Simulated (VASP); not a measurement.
# VOs (P-6m2) in VASP: a series of runs, part 2 of 2

VASP 6.6.1. Earlier steps stand in the parts before.

### 5 Single point, r2SCAN (12.95 Å³/atom)

This run uses another cell than the first one, of 12.95 Å³/atom.

Contents of POSCAR:

```
VOs
1.0
    2.6876636393      0.0000000000      0.0000000000
   -1.3438318196      2.3275849884      0.0000000000
    0.0000000000      0.0000000000      4.1413036464
V Os
1 1
Direct
    0.6666666667      0.3333333333      0.0000000000
    0.0000000000      0.0000000000      0.5000000000
```

Contents of INCAR.step1:

```
SYSTEM = VOs
ALGO = Normal
EDIFF = 1E-5
ENCUT = 660
GGA = PE
GGA_COMPAT = .FALSE.
ISMEAR = -1
LASPH = .TRUE.
LCHARG = .FALSE.
LREAL = .FALSE.
LWAVE = .TRUE.
NBANDS = 18
NELM = 120
PREC = Accurate
SIGMA = 0.08
```

Contents of INCAR.step2:

```
SYSTEM = VOs
ALGO = Normal
EDIFF = 1E-6
ENCUT = 660
GGA_COMPAT = .FALSE.
ISIF = 2
ISMEAR = -1
ISTART = 1
LASPH = .TRUE.
LCHARG = .FALSE.
LMIXTAU = .TRUE.
LREAL = .FALSE.
LWAVE = .FALSE.
METAGGA = R2SCAN
NBANDS = 18
NELM = 120
PREC = Accurate
SIGMA = 0.08
```

Contents of KPOINTS:

```
k-points
0
G
  12 12 7
  0 0 0
```

Started as:

```console
> cat potpaw_PBE.64/V_sv/POTCAR potpaw_PBE.64/Os/POTCAR > POTCAR
> cp INCAR.step1 INCAR
> mpirun -np 1 vasp_std > vasp.out
> cp INCAR.step2 INCAR
> mpirun -np 1 vasp_std > vasp.out
```

It took 2.6 min on 1 thread of Intel Xeon (Emerald Rapids), shared host; peak memory 0.21 GiB.

The run converged. Its results:

- Free energy: -67.0552 eV
- Pressure: 21.9 GPa
- Band gap on the k mesh: zero (an odd number of electrons rules out a gap without spin polarisation)

Stress tensor (GPa, compression positive):
```
22.49  0.00  0.00
 0.00 22.49  0.00
 0.00  0.00 20.80
```

Levels at points of the mesh, in eV from the Fermi level:
| k point | band 7 | band 8 | band 9 | band 10 | band 11 | band 12 | band 13 | band 14 |
| --- | --- | --- | --- | --- | --- | --- | --- | --- |
| (0.00, 0.00, 0.00) | -2.37 | -2.37 | -0.31 | -0.13 | -0.13 | 0.42 | 0.42 | 1.24 |
| (0.50, 0.00, 0.00) | -4.52 | -2.00 | -1.78 | -0.39 | 0.27 | 3.05 | 3.55 | 3.87 |

Caveat: the cell stands under pressure; the PAW data sets were made with another functional, which shifts forces and pressure a little; spin-orbit coupling is left out, which moves the levels of the heavy elements.

### 6 Single point, r2SCAN (14.64 Å³/atom)

This run uses another cell than the first one, of 14.64 Å³/atom.

Contents of POSCAR:

```
VOs
1.0
    2.7997768605      0.0000000000      0.0000000000
   -1.3998884302      2.4246778861      0.0000000000
    0.0000000000      0.0000000000      4.3140540178
V Os
1 1
Direct
    0.6666666667      0.3333333333      0.0000000000
    0.0000000000      0.0000000000      0.5000000000
```

Contents of INCAR.step1:

```
SYSTEM = VOs
  PREC = Accurate
  ENCUT = 660
  ISMEAR = -1
  SIGMA = 0.08
  LREAL = .False.
  LASPH = .True.
  NELM = 120
  NBANDS = 18
  GGA = PE
  ALGO = Normal
  EDIFF = 1E-5
  LWAVE = .True.
  LCHARG = .False.
  GGA_COMPAT = .False.
```

Contents of INCAR.step2:

```
SYSTEM = VOs
  PREC = Accurate
  ENCUT = 660
  EDIFF = 1E-6
  ISMEAR = -1
  SIGMA = 0.08
  LREAL = .False.
  LASPH = .True.
  NELM = 120
  ALGO = Normal
  ISIF = 2
  LWAVE = .False.
  LCHARG = .False.
  METAGGA = R2SCAN
  LMIXTAU = .True.
  NBANDS = 18
  ISTART = 1
  GGA_COMPAT = .False.
```

Contents of KPOINTS:

```
regular mesh
0
Gamma
  12 12 7
  0 0 0
```

Potentials or basis: VASP PAW PBE potentials, release 64 (V_sv, Os).

Started as:

```console
> cat potpaw_PBE.64/V_sv/POTCAR potpaw_PBE.64/Os/POTCAR > POTCAR
> cp INCAR.step1 INCAR
> mpirun -np 1 vasp_std > vasp.out
> cp INCAR.step2 INCAR
> mpirun -np 1 vasp_std > vasp.out
```

OUTCAR:

```text
SYSTEM = VOs
   PREC = Accurate
   ENCUT = 660
   EDIFF = 1E-6
   ISMEAR = -1
   LREAL = .False.
   LASPH = .True.
   NELM = 120
   ISIF = 2
   METAGGA = R2SCAN
   ISTART = 1

 ion  position               nearest neighbor table
   1  0.667  0.333  0.000-   2 2.70   2 2.70   2 2.70   2 2.70   2 2.70   2 2.70
   2  0.000  0.000  0.500-   1 2.70   1 2.70   1 2.70   1 2.70   1 2.70   1 2.70

  LATTYP: Found a hexagonal cell.
 ALAT       =     2.7997768605
 C/A-ratio  =     1.5408563728

  Lattice vectors:

 A1 = (   2.7997768605,   0.0000000000,   0.0000000000)
 A2 = (  -1.3998884302,   2.4246778861,   0.0000000000)
 A3 = (   0.0000000000,   0.0000000000,   4.3140540178)

Analysis of symmetry for initial positions (statically):
=====================================================================
 Subroutine PRICEL returns:
 Original cell was already a primitive cell.

 Routine SETGRP: Setting up the symmetry group for a
 hexagonal supercell.

 Subroutine GETGRP returns: Found 12 space group operations
 (whereof 12 operations were pure point group operations)
 out of a pool of 24 trial point group operations.

The static configuration has the point symmetry D_3h.

Analysis of symmetry for dynamics (positions and initial velocities):
=====================================================================
 Subroutine PRICEL returns:
 Original cell was already a primitive cell.

 Routine SETGRP: Setting up the symmetry group for a
 hexagonal supercell.

 Subroutine GETGRP returns: Found 12 space group operations
 (whereof 12 operations were pure point group operations)
 out of a pool of 24 trial point group operations.

The dynamic configuration has the point symmetry D_3h.

 Subroutine INISYM returns: Found 12 space group operations
 (whereof 12 operations are pure point group operations),
[... 109 lines left out ...]
   EMIN   =  10.00;   EMAX   =-10.00  energy-range for DOS
   EFERMI =   0.00;   METHOD = LEGACY
   ISMEAR =    -1;   SIGMA  =   0.08  broadening in eV -4-tet -1-fermi 0-gaus
   EFERMI_NEDOS =   21; number of points for ismear=-14 and -15
   IALGO  =     38    algorithm
   IMIX   =      4    mixing-type and parameters
     AMIX     =   0.40;   BMIX     =  1.00
     AMIX_MAG =   1.60;   BMIX_MAG =  1.00
  volume/ion in A,a.u.               =      14.64        98.82
  Fermi-wavevector in a.u.,A,eV,Ry     =   1.465301  2.769018 29.213173  2.147108
  Thomas-Fermi vector in A             =   2.581174
   LORBIT       =      0    0 simple, 1 ext, 2 COOP (PROOUT), +10 PAW based schemes
   METAGGA = R2SCAN    functional components
   LHFCALC =     F    Hartree Fock is set to
   AEXX    =    0.0000 exact exchange contribution
   IVDW    =     0    specifies the selected vdW correction
   LEPSILON=     F    determine dielectric tensor
   LRPA    =     F    only Hartree local field effects (RPA)
 non-spin polarized calculation
  energy-cutoff  :      660.00
  volume of cell :       29.29
 maximum number of plane-waves:      1146
 NGX is ok and might be reduce to    24
   NGX = 11   NGY = 11   NGZ = 19

 number of electron      20.9999992 magnetization

 Free energy of the ion-electron system (eV)
  ---------------------------------------------------
  ext. energy  EPLUGINS =         0.00000000
  ---------------------------------------------------
  free energy    TOTEN  =       -67.08151103 eV

  energy without entropy =      -67.00407759  energy(sigma->0) =      -67.04279431

 E-fermi :   8.5681     XC(G=0): -14.3080

 val. band max:        8.5601328862   @ k =   0.2500   0.0000   0.2857
 cond. band min:       8.5746743367   @ k =   0.2500   0.2500   0.1429
 fundamental gap:      0.0145414506
 Fermi energy:         8.5680514307

 k-point     1 :       0.0000    0.0000    0.0000
  band No.  band energies     occupation
      1     -58.2239      2.00000
      2     -30.9267      2.00000
      3     -30.6823      2.00000
      4     -30.6823      2.00000
      5      -0.5742      2.00000
      6       3.1701      2.00000
[... 481 lines left out ...]
      5       2.4413      2.00000
      6       4.1459      2.00000
[... 10 lines left out ...]
     17      18.9429      0.00000
     18      20.4540      0.00000

 [... further k-points ...]

------------------------ aborting loop because EDIFF is reached ----------------------------------------

  FORCE on cell =-STRESS in cart. coord.  units (eV):
  Direction    XX          YY          ZZ          XY          YZ          ZX
  --------------------------------------------------------------------------------------
  -------------------------------------------------------------------------------------
  Total       -2.6262202     -2.6262202     -3.2383696     -0.0000000     -0.0000000      0.0000000
  in kB     -143.6741620   -143.6741620   -177.1633779     -0.0000000     -0.0000000      0.0000000
  external PRESSURE =    -154.8372339 kB  Pullay stress =       0.0000000 kB

 VOLUME and BASIS-vectors are now :
 -----------------------------------------------------------------------------
  energy-cutoff  :      660.00
  volume of cell :       29.29
      direct lattice vectors                 reciprocal lattice vectors
     2.799776861  0.000000000  0.000000000     0.357171321  0.206212958  0.000000000
    -1.399888430  2.424677886  0.000000000     0.000000000  0.412425917  0.000000000
     0.000000000  0.000000000  4.314054018     0.000000000  0.000000000  0.231800528

 POSITION                                       TOTAL-FORCE (eV/Angst)
 -----------------------------------------------------------------------------------
      1.39989      0.80823      0.00000        -0.000000      0.000000      0.000000
      0.00000      0.00000      2.15703         0.000000      0.000000      0.000000
 -----------------------------------------------------------------------------------
    total drift:                               -0.000000      0.000000      0.000000

  FREE ENERGIE OF THE ION-ELECTRON SYSTEM (eV)
  ---------------------------------------------------
  free  energy   TOTEN  =       -67.0815110339 eV

  energy  without entropy=      -67.0040775912  energy(sigma->0) =      -67.04279431
```

Run time: 2.7 min. Hardware: 1 thread of Intel Xeon 8481C, shared host; peak memory 0.21 GiB.

Results:

```yaml
Free_energy: -67.0815 eV
Pressure: -15.5 GPa
Band_gap_on_the_k_mesh: zero (an odd number of electrons rules out a gap without spin polarisation)
```

Stress tensor (GPa, compression positive):
```
-14.37   0.00   0.00
  0.00 -14.37   0.00
  0.00   0.00 -17.72
```

Caveat: the cell stands under tension; the PAW data sets were made with another functional, which shifts forces and pressure a little; spin-orbit coupling is left out, which moves the levels of the heavy elements.

### 7 Summary

| cell | gap on the mesh (eV) | pressure (GPa) |
| --- | --- | --- |
| a = 2.977, b = 2.977, c = 4.587 Å, angles 90.0, 90.0, 120.0°, 2 atoms | none | -41.9 |
| a = 2.500, b = 2.500, c = 3.851 Å, angles 90.0, 90.0, 120.0°, 2 atoms | none | 153.8 |
| a = 2.726, b = 2.726, c = 4.200 Å, angles 90.0, 90.0, 120.0°, 2 atoms | none | 6.6 |
| a = 2.688, b = 2.688, c = 4.141 Å, angles 90.0, 90.0, 120.0°, 2 atoms | none | 21.9 |
| a = 2.800, b = 2.800, c = 4.314 Å, angles 90.0, 90.0, 120.0°, 2 atoms | none | -15.5 |

Alike in all rows: task single point; level r2SCAN; potentials or basis VASP PAW PBE potentials, release 64 (V_sv, Os); no spin polarisation; k mesh 12 × 12 × 7; cutoff (eV) 660; smearing fermi-dirac 0.08 eV.

Caveats: the PAW data sets were made with another functional, which shifts forces and pressure a little; spin-orbit coupling is left out, which moves the levels of the heavy elements; the cell stands under pressure (at least some runs); the stress differs along the axes, from -46 to -40 GPa (at least some runs); the cell stands under tension (at least some runs).

Total energies depend on the potentials used, so only differences within one code and one set of settings carry meaning.

The gap in the log of VASP goes by the Fermi energy; the results here count the filled bands.